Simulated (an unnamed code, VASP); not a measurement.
## InP in two plane-wave programs

One calculation is typed for both programs; each brings its own data sets and cutoff. How far apart do they land?

Main program and level: unnamed code; plane waves, with VASP 6.6.1 beside it; single point at PBEsol.

The database entry behind the starting cell differs from later determinations by our own check (0.1 to 0.3 % short, probably kX units), so it need not match the best structure at ambient conditions.

## Step 1: The structure

The cell holds 54 atoms: 27 In and 27 P. Cell: a = 12.581 Å, b = 12.581 Å, c = 12.581 Å, α = 60.0°, β = 60.0°, γ = 60.0°. It derives from InP.

## Step 2: unnamed code: single point, PBEsol

The unnamed code runs on its default PAW (the set named soft_2) files.

With cell and atoms fixed, the geometry can't cause a difference; cores, projectors, grids and the points listed under the comparison can.

File input.yaml:

```yaml
crystal:
  lattice:
    - [0.0, 8.8963177857, 8.8963177857]
    - [8.8963177857, 0.0, 8.8963177857]
    - [8.8963177857, 8.8963177857, 0.0]
  atoms:
    - { symbol: In, position: [0.0, 0.0, 0.0] }
    - { symbol: In, position: [0.0, 0.0, 0.3333333333] }
    - { symbol: In, position: [0.0, 0.0, 0.6666666667] }
    - { symbol: In, position: [0.0, 0.3333333333, 0.0] }
    - { symbol: In, position: [0.0, 0.3333333333, 0.3333333333] }
    - { symbol: In, position: [0.0, 0.3333333333, 0.6666666667] }
    - { symbol: In, position: [0.0, 0.6666666667, 0.0] }
    - { symbol: In, position: [0.0, 0.6666666667, 0.3333333333] }
    - { symbol: In, position: [0.0, 0.6666666667, 0.6666666667] }
    - { symbol: In, position: [0.3333333333, 0.0, 0.0] }
    - { symbol: In, position: [0.3333333333, 0.0, 0.3333333333] }
    - { symbol: In, position: [0.3333333333, 0.0, 0.6666666667] }
    - { symbol: In, position: [0.3333333333, 0.3333333333, 0.0] }
    - { symbol: In, position: [0.3333333333, 0.3333333333, 0.3333333333] }
    - { symbol: In, position: [0.3333333333, 0.3333333333, 0.6666666667] }
    - { symbol: In, position: [0.3333333333, 0.6666666667, 0.0] }
    - { symbol: In, position: [0.3333333333, 0.6666666667, 0.3333333333] }
    - { symbol: In, position: [0.3333333333, 0.6666666667, 0.6666666667] }
    - { symbol: In, position: [0.6666666667, 0.0, 0.0] }
    - { symbol: In, position: [0.6666666667, 0.0, 0.3333333333] }
    - { symbol: In, position: [0.6666666667, 0.0, 0.6666666667] }
    - { symbol: In, position: [0.6666666667, 0.3333333333, 0.0] }
    - { symbol: In, position: [0.6666666667, 0.3333333333, 0.3333333333] }
    - { symbol: In, position: [0.6666666667, 0.3333333333, 0.6666666667] }
    - { symbol: In, position: [0.6666666667, 0.6666666667, 0.0] }
    - { symbol: In, position: [0.6666666667, 0.6666666667, 0.3333333333] }
    - { symbol: In, position: [0.6666666667, 0.6666666667, 0.6666666667] }
    - { symbol: P, position: [0.25, 0.25, 0.25] }
    - { symbol: P, position: [0.25, 0.25, 0.5833333333] }
    - { symbol: P, position: [0.25, 0.25, 0.9166666667] }
    - { symbol: P, position: [0.25, 0.5833333333, 0.25] }
    - { symbol: P, position: [0.25, 0.5833333333, 0.5833333333] }
    - { symbol: P, position: [0.25, 0.5833333333, 0.9166666667] }
    - { symbol: P, position: [0.25, 0.9166666667, 0.25] }
    - { symbol: P, position: [0.25, 0.9166666667, 0.5833333333] }
    - { symbol: P, position: [0.25, 0.9166666667, 0.9166666667] }
    - { symbol: P, position: [0.5833333333, 0.25, 0.25] }
    - { symbol: P, position: [0.5833333333, 0.25, 0.5833333333] }
    - { symbol: P, position: [0.5833333333, 0.25, 0.9166666667] }
    - { symbol: P, position: [0.5833333333, 0.5833333333, 0.25] }
    - { symbol: P, position: [0.5833333333, 0.5833333333, 0.5833333333] }
    - { symbol: P, position: [0.5833333333, 0.5833333333, 0.9166666667] }
    - { symbol: P, position: [0.5833333333, 0.9166666667, 0.25] }
    - { symbol: P, position: [0.5833333333, 0.9166666667, 0.5833333333] }
    - { symbol: P, position: [0.5833333333, 0.9166666667, 0.9166666667] }
    - { symbol: P, position: [0.9166666667, 0.25, 0.25] }
    - { symbol: P, position: [0.9166666667, 0.25, 0.5833333333] }
    - { symbol: P, position: [0.9166666667, 0.25, 0.9166666667] }
    - { symbol: P, position: [0.9166666667, 0.5833333333, 0.25] }
    - { symbol: P, position: [0.9166666667, 0.5833333333, 0.5833333333] }
    - { symbol: P, position: [0.9166666667, 0.5833333333, 0.9166666667] }
    - { symbol: P, position: [0.9166666667, 0.9166666667, 0.25] }
    - { symbol: P, position: [0.9166666667, 0.9166666667, 0.5833333333] }
    - { symbol: P, position: [0.9166666667, 0.9166666667, 0.9166666667] }
hamiltonian:
  xc: pbesol
  pseudopotentials: { kind: paw }
kpoints:
  mp_grid: { grid: [2, 2, 2] }
scf:
  occupations: { method: gaussian, width: 0.05 }
  n_extra_bands: 17
output:
  forces: true
  stress: true
  eigenvalues: true
```

Launch:

```console
> dft run input.yaml --threads 8 --pin off --max-ram 18432MiB --backend cpu --events-out ev --progress --plain --runs-dir out
```

Numbers of over 12 decimals in the logs are rounded to 6 here.

Output:

```text
scf.n_extra_bands = 17 over 243 filled bands (N_el = 486.0): the run solves 260 bands
Engine: dft, aarch64-unknown-linux-gnu
Pseudopotentials: kind: paw
Pseudopotential: In, paw, valence charge 13, recommended cutoff 420 eV (normal), In.paw
Pseudopotential: P, paw, valence charge 5, recommended cutoff 420 eV (normal), P.paw
Functional definition: PBEsol
  exchange = pbesol_x
  correlation = pbesol_c
Crystal: 54 atoms, lattice volume = 1408.189 Å³
Basis set: ecut = 420 eV, 27389 PW (Γ), exchange–correlation on 180×180×180 points (8 copies of the dense FFT grid, shifted against one another)
Bands: 260, of which v1, the nominal top of the filled ones, is band 243 counted from 1 (242 counted from 0)
Symmetry: 648 space group operations
Space group: F-43m (ITA 216), of the structure as read, at distance tolerance 1.1e-4 Å
k-points: 3 of 8
Non-local potential: In, projectors of the file, l = 0: 2, l = 1: 2, l = 2: 2, l = 3: 2
Non-local potential: P, projectors of the file, l = 0: 2, l = 1: 2, l = 2: 2
PAW form: soft (Blöchl's): semilocal exchange-correlation on the pseudo side does not see the compensation charge
PAW frozen core: In, regenerated for the run's functional, and the local potential with it (the file was generated under x = pbe(κ = 0.804, μ = 0.219515), c = pbe(β = 0.066725))
PAW frozen core: P, regenerated for the run's functional, and the local potential with it (the file was generated under x = pbe(κ = 0.804, μ = 0.219515), c = pbe(β = 0.066725))
PAW one-centre angular grid: In, 590 points (default); XC on 64 Gauss nodes
PAW one-centre angular grid: P, 110 points (default); XC on 64 Gauss nodes
Initial density: superposition of atomic densities (neutral atoms: chi_scale 0, normalization atom), corrected by the library's trained network
Initial wavefunctions: pseudopotential atomic-orbital guess
Functional: x = pbesol(κ = 0.804, μ = 0.123457), c = pbesol(β = 0.046)
SCF iter   1: F=—  HF=-169178.042330 eV  |F-HF|=—  |Δ(HF+E_count)|=         —  Δρ=5.30e-3  dr2=6.53e-1  ethr=1.77e-3  ⟨swp⟩=7.3  Hψ=3284  notcnv=0
preconditioner: auto → Resta (q_TF=auto, 2.285 Å⁻¹)  ε∞=4.3  [insulator: Δε(μ)=0.381 eV  Ē_g=12.031 eV  σ=0.050 eV  W_gap=1.00  n_scr=282 (ndim 8)  ℏωp=21.8 eV  f_vac=0.025  D(μ)=0.00/eV (n_scr^D=0)  ε∞_Penn≈4.3]
SCF iter   2: F=—  HF=-169177.862071 eV  |F-HF|=—  |Δ(HF+E_count)|=   1.80e-1  Δρ=2.25e-3  dr2=1.27e-1  ethr=1.34e-4  ⟨swp⟩=2.0  Hψ=1161  notcnv=0  defer=19
SCF iter   3: F=—  HF=-169177.834074 eV  |F-HF|=—  |Δ(HF+E_count)|=   2.80e-2  Δρ=4.99e-4  dr2=4.98e-3  ethr=2.61e-5  ⟨swp⟩=2.0  Hψ=1067  notcnv=0  defer=19
SCF iter   4: F=—  HF=-169177.837432 eV  |F-HF|=—  |Δ(HF+E_count)|=   3.36e-3  Δρ=1.44e-4  dr2=4.76e-4  ethr=1.02e-6  ⟨swp⟩=2.0  Hψ=1078  notcnv=0  defer=19
SCF iter   5: F=—  HF=-169177.837653 eV  |F-HF|=—  |Δ(HF+E_count)|=   2.21e-4  Δρ=3.33e-5  dr2=1.31e-5  ethr=9.80e-8  ⟨swp⟩=2.0  Hψ=1483  notcnv=0  defer=19
SCF iter   6: F=—  HF=-169177.838142 eV  |F-HF|=—  |Δ(HF+E_count)|=   4.88e-4  Δρ=7.29e-6  dr2=9.43e-7  ethr=2.69e-9  ⟨swp⟩=3.0  Hψ=1555  notcnv=0  defer=19
SCF iter   7: F=-169177.838142 eV  HF=-169177.838142 eV  |F-HF|=2.83e-8  |Δ(HF+E_count)|=   9.58e-7  Δρ=1.40e-6  dr2=4.32e-8  ethr=2.06e-11  ⟨swp⟩=11.7  Hψ=3758  notcnv=0
SCF 1 converged in 7 iterations: F = -169177.838142 eV  dr2 = 4.32e-8
  greatest PAW one-centre occupation: 0.981 electrons in one spin orbital (limit 2), on the In atom at site 26 (counted from 0), in its partial waves of l = 2
SCF converged after 7 iterations
Free energy (F): -169177.838142 eV
Harris-Foulkes:  -169177.838142 eV  (|F-HF|=2.83e-8)
Internal energy: -169177.838142 eV  (E = F + TS)
E sigma→0 (E₀):  -169177.838142 eV
Fermi energy:    6.672202 eV
--- Per-component energies (eV) ---
  E_band       = -1629.299620
  E_kinetic    = 8439.384209
  E_local      = -38353.776765  (includes V_loc(G=0)·N_el)
  E_nonlocal   = 10872.101280
  E_hartree    = 15069.734197
  E_xc         = -7388.083729
  E_vxc        = -4307.623559  (∫ρ·V_xc dr)
  E_paw        = -125254.017800  (= ΣΔE_a)
  E_vpaw       = -8418.844623  (= ΣTr[D̂ρ^β])
  E_aug_tail   = 0.000766  (compensation charges beyond the density's cutoff)
  E_ewald      = -32570.794262
  E_core_change = 7.613961  (= ΣΔE_core)
  E_smearing   = -0.000000  (= −TS)
  E_closure    = 0.000000  (closes the sum)
  Σ components = -169177.838142   (vs F -169177.838142, Δ=0.00e0)
--- Forces (eV/Å), atoms counted from 1 ---
  atom   1  In    -0.00000000     0.00000000    -0.00000000
  atom   2  In    -0.00000000     0.00000000    -0.00000000
  atom   3  In    -0.00000000     0.00000000    -0.00000000
  atom   4  In    -0.00000000     0.00000000    -0.00000000
  atom   5  In    -0.00000000     0.00000000    -0.00000000
  atom   6  In    -0.00000000     0.00000000    -0.00000000
  atom   7  In    -0.00000000     0.00000000    -0.00000000
  atom   8  In    -0.00000000     0.00000000    -0.00000000
  atom   9  In    -0.00000000     0.00000000    -0.00000000
  atom  10  In    -0.00000000    -0.00000000    -0.00000000
  atom  11  In    -0.00000000    -0.00000000    -0.00000000
  atom  12  In    -0.00000000    -0.00000000    -0.00000000
  atom  13  In    -0.00000000    -0.00000000    -0.00000000
  atom  14  In    -0.00000000    -0.00000000    -0.00000000
  atom  15  In    -0.00000000    -0.00000000    -0.00000000
  atom  16  In    -0.00000000    -0.00000000    -0.00000000
  atom  17  In    -0.00000000    -0.00000000    -0.00000000
  atom  18  In    -0.00000000    -0.00000000    -0.00000000
  atom  19  In    -0.00000000    -0.00000000    -0.00000000
  atom  20  In    -0.00000000     0.00000000    -0.00000000
  atom  21  In    -0.00000000     0.00000000    -0.00000000
  atom  22  In    -0.00000000     0.00000000    -0.00000000
  atom  23  In    -0.00000000     0.00000000    -0.00000000
  atom  24  In    -0.00000000     0.00000000    -0.00000000
[...]
atom  47  P      0.00000000    -0.00000000    -0.00000000
  atom  48  P      0.00000000    -0.00000000    -0.00000000
  atom  49  P      0.00000000    -0.00000000     0.00000000
  atom  50  P      0.00000000    -0.00000000     0.00000000
  atom  51  P      0.00000000    -0.00000000     0.00000000
  atom  52  P      0.00000000     0.00000000    -0.00000000
  atom  53  P      0.00000000    -0.00000000    -0.00000000
  atom  54  P      0.00000000     0.00000000    -0.00000000
  max |Σ_I F_I| component: 9.97e-16 eV/Å
--- Stress (GPa, compression-positive) ---
       -1.689647       0.000000      -0.000000
        0.000000      -1.689647       0.000000
        0.000000       0.000000      -1.689647
  P = ⅓ Tr σ = -1.6896 GPa (-16.896 kbar)
--- Band table (eV) ---
  k-point 0: bands = [... 239 lower, 5.7112, 6.4577, 6.4577, 6.4577, 6.8804, 7.9255, 7.9255, 7.9255, ... 13 higher]
  k-point 1: bands = [... 239 lower, 6.1652, 6.1652, 6.1652, 6.1652, 7.7720, 8.0533, 8.0533, 8.6090, ... 13 higher]
  k-point 2: bands = [... 239 lower, 6.0321, 6.0321, 6.0321, 6.0321, 8.1453, 8.6216, 8.8888, 8.8888, ... 13 higher]
```

Wall time 22 s (8 threads of Arm Neoverse N1, shared host); peak memory 5.8 GiB.

In the SCF lines HF is the Harris–Foulkes energy and dr2 the Hartree energy of the density residual, in eV; the loop may stop once dr2 is under the threshold and the program's other checks hold. Hψ counts applications of the Hamiltonian.

The run ends at a pressure of -1.69 GPa.

## Step 3: VASP: single point, PBEsol

The same cell, functional, mesh and smearing now go to VASP, with its own data sets and cutoff.

Lines of VASP's logs that name or quote its potential files are left out.

File INCAR:

```
SYSTEM = InP
PREC = Normal
ENCUT = 300
EDIFF = 1E-05
NELM = 120
ISMEAR = 0
SIGMA = 0.05
LREAL = Auto
ALGO = Fast
GGA = PS
NBANDS = 152
LORBIT = 11
LWAVE = .FALSE.
LCHARG = .FALSE.
KPAR = 4
NCORE = 2
LASPH = .TRUE.
```

File POSCAR:

```
InP
1.0
    0.0000000000      8.8963177857      8.8963177857
    8.8963177857      0.0000000000      8.8963177857
    8.8963177857      8.8963177857      0.0000000000
In P
27 27
Direct
    0.0000000000      0.0000000000      0.0000000000
    0.0000000000      0.0000000000      0.3333333333
    0.0000000000      0.0000000000      0.6666666667
    0.0000000000      0.3333333333      0.0000000000
    0.0000000000      0.3333333333      0.3333333333
    0.0000000000      0.3333333333      0.6666666667
    0.0000000000      0.6666666667      0.0000000000
    0.0000000000      0.6666666667      0.3333333333
    0.0000000000      0.6666666667      0.6666666667
    0.3333333333      0.0000000000      0.0000000000
    0.3333333333      0.0000000000      0.3333333333
    0.3333333333      0.0000000000      0.6666666667
    0.3333333333      0.3333333333      0.0000000000
    0.3333333333      0.3333333333      0.3333333333
    0.3333333333      0.3333333333      0.6666666667
    0.3333333333      0.6666666667      0.0000000000
    0.3333333333      0.6666666667      0.3333333333
    0.3333333333      0.6666666667      0.6666666667
    0.6666666667      0.0000000000      0.0000000000
    0.6666666667      0.0000000000      0.3333333333
    0.6666666667      0.0000000000      0.6666666667
    0.6666666667      0.3333333333      0.0000000000
    0.6666666667      0.3333333333      0.3333333333
    0.6666666667      0.3333333333      0.6666666667
    0.6666666667      0.6666666667      0.0000000000
    0.6666666667      0.6666666667      0.3333333333
    0.6666666667      0.6666666667      0.6666666667
    0.2500000000      0.2500000000      0.2500000000
    0.2500000000      0.2500000000      0.5833333333
    0.2500000000      0.2500000000      0.9166666667
    0.2500000000      0.5833333333      0.2500000000
    0.2500000000      0.5833333333      0.5833333333
    0.2500000000      0.5833333333      0.9166666667
    0.2500000000      0.9166666667      0.2500000000
    0.2500000000      0.9166666667      0.5833333333
    0.2500000000      0.9166666667      0.9166666667
    0.5833333333      0.2500000000      0.2500000000
    0.5833333333      0.2500000000      0.5833333333
    0.5833333333      0.2500000000      0.9166666667
    0.5833333333      0.5833333333      0.2500000000
    0.5833333333      0.5833333333      0.5833333333
    0.5833333333      0.5833333333      0.9166666667
    0.5833333333      0.9166666667      0.2500000000
    0.5833333333      0.9166666667      0.5833333333
    0.5833333333      0.9166666667      0.9166666667
    0.9166666667      0.2500000000      0.2500000000
    0.9166666667      0.2500000000      0.5833333333
    0.9166666667      0.2500000000      0.9166666667
    0.9166666667      0.5833333333      0.2500000000
    0.9166666667      0.5833333333      0.5833333333
    0.9166666667      0.5833333333      0.9166666667
    0.9166666667      0.9166666667      0.2500000000
    0.9166666667      0.9166666667      0.5833333333
    0.9166666667      0.9166666667      0.9166666667
```

File KPOINTS:

```
Automatic mesh
0
Gamma
2 2 2
0 0 0
```

The projector-augmented-wave data sets are In and P (PBE family, release 64).

Launch:

```console
> mpirun -np 8 vasp_std
```

Output:

```text
[banner, memory and clock lines left out]
running    8 mpi-ranks, on    1 nodes
[...]
|                                                                             |
|               ----> ADVICE to this user running VASP <----                  |
|                                                                             |
|     You enforced a specific xc type in the INCAR file but a different       |
|     [... a line on the potential file left out ...]
|     I HOPE YOU KNOW WHAT YOU ARE DOING!                                     |
|                                                                             |

 LDA part: xc-table for (Slater+PW92), standard interpolation
 POSCAR, INCAR and KPOINTS ok, starting setup
[...]
entering main loop
       N       E                     dE             d eps       ncg     rms          rms(c)
DAV:   1     0.644223399330E+03    0.64422E+03   -0.55040E+04   912   0.729E+02
DAV:   2    -0.183252280593E+03   -0.82748E+03   -0.79129E+03  1096   0.147E+02
DAV:   3    -0.253156313166E+03   -0.69904E+02   -0.69045E+02  1120   0.445E+01
DAV:   4    -0.254899379438E+03   -0.17431E+01   -0.17302E+01  1112   0.802E+00
[...]
RMM:  17    -0.244127448201E+03    0.65546E-04   -0.90343E-05  1047   0.136E-02    0.193E-02
RMM:  18    -0.244127444774E+03    0.34271E-05   -0.13116E-04  1044   0.144E-02    0.165E-02
RMM:  19    -0.244127444641E+03    0.13310E-06   -0.91050E-06   642   0.586E-03
   1 F= -.24412744E+03 E0= -.24412744E+03  d E =-.244943E-11
```

Parts of OUTCAR (step 3):

```text
  Total       -1.2989257     -1.2989257     -1.2989257      0.0000000     -0.0000000      0.0000000
  in kB       -1.4778625     -1.4778625     -1.4778625      0.0000000     -0.0000000      0.0000000
  external PRESSURE =      -1.4778625 kB  Pullay stress =       0.0000000 kB

 POSITION                                       TOTAL-FORCE (eV/Angst)
 -----------------------------------------------------------------------------------
      0.00000      0.00000      0.00000         0.000000     -0.000000      0.000000
      2.96544      2.96544      0.00000         0.000000     -0.000000      0.000000
      5.93088      5.93088      0.00000         0.000000     -0.000000      0.000000
      2.96544      0.00000      2.96544         0.000000     -0.000000      0.000000
      5.93088      2.96544      2.96544         0.000000     -0.000000      0.000000
      8.89632      5.93088      2.96544         0.000000     -0.000000      0.000000
      5.93088      0.00000      5.93088         0.000000      0.000000      0.000000
      8.89632      2.96544      5.93088         0.000000     -0.000000      0.000000
     11.86176      5.93088      5.93088        -0.000000     -0.000000      0.000000
      0.00000      2.96544      2.96544         0.000000     -0.000000      0.000000
      2.96544      5.93088      2.96544         0.000000     -0.000000      0.000000
      5.93088      8.89632      2.96544        -0.000000     -0.000000      0.000000
      2.96544      2.96544      5.93088         0.000000     -0.000000      0.000000
      5.93088      5.93088      5.93088         0.000000     -0.000000      0.000000
[...]
-----------------------------------------------------------------------------------
    total drift:                               -0.000001     -0.000001     -0.000029

  FREE ENERGIE OF THE ION-ELECTRON SYSTEM (eV)
  ---------------------------------------------------
  free  energy   TOTEN  =      -244.1274446408 eV

  energy  without entropy=     -244.1274446408  energy(sigma->0) =     -244.12744464

[... 3 further parts left out ...]
[key lines of the parts left out:]
E-fermi :   3.6896
```

The data set In keeps the semicore shell frozen, which is cheaper and a little less accurate.

## Step 4: Side by side

Known differences besides the PAW data sets themselves: the data sets hold 486 valence electrons in the unnamed code (default PAW (the set named soft_2) files) and 216 in VASP; the cutoff is 420 eV in the unnamed code and 300 eV in VASP (PREC = Normal, projectors in real space); the unnamed code makes its cores anew for this functional, VASP keeps those of its PBE data sets. Total energies have different zeros and are not compared.

The two programs side by side:

```csv
quantity,unnamed code,VASP,difference
pressure (GPa),-1.69,-0.15,-1.54
gap on the k mesh (eV),0.423,0.481,-0.059
```

## Step 5: Looking for the cause

The difference is large enough to ask for its cause, so further runs change the set-up of one program at a time, as the table lists.

```csv
run,difference in pressure (GPa)
as above,-1.5
"cores kept as stored, as VASP does, whose cores stay as stored",-1.5
The unnamed code's larger PAW set (cutoff 620 eV),-1.5
norm-conserving potentials (cutoff 952 eV),-1.4
```

Wall times of the further runs, in the table's order: the unnamed code 21 s, the unnamed code 92 s and the unnamed code 79 s, on 8 threads of Arm Neoverse N1, shared host.

## Step 6: Outcome

| Property | Result |
| --- | --- |
| difference in pressure (single point, PBEsol) | -1.5 GPa |
| difference in gap on the k mesh (single point, PBEsol) | -0.059 eV |

**Reading.** The difference in pressure is -1.5 GPa (single point, PBEsol), beyond the 1 GPa picked in this series as the mark of a large difference. For single point, PBEsol: no further run halves the difference in pressure; only the unnamed code's side was varied, and the unnamed code's runs with other potentials lie closer to each other than to VASP, which for this quantity points to VASP's side; this was not tested here. Differences of this kind measure data sets and numerical settings, not the functional's error against experiment.

[Lines on the potential files, build, host, timing and source positions are cut from VASP's logs without a mark.]

[Logs are printed without paths, hosts, clocks, repeated set-up lines and the standing remarks that a program may print on its own settings, such as how far it seeks lower states.]

[Hosts, paths, dates, database ids (printed as entryN), source tags and the programs' standing remarks are cut or masked in the printed files.]
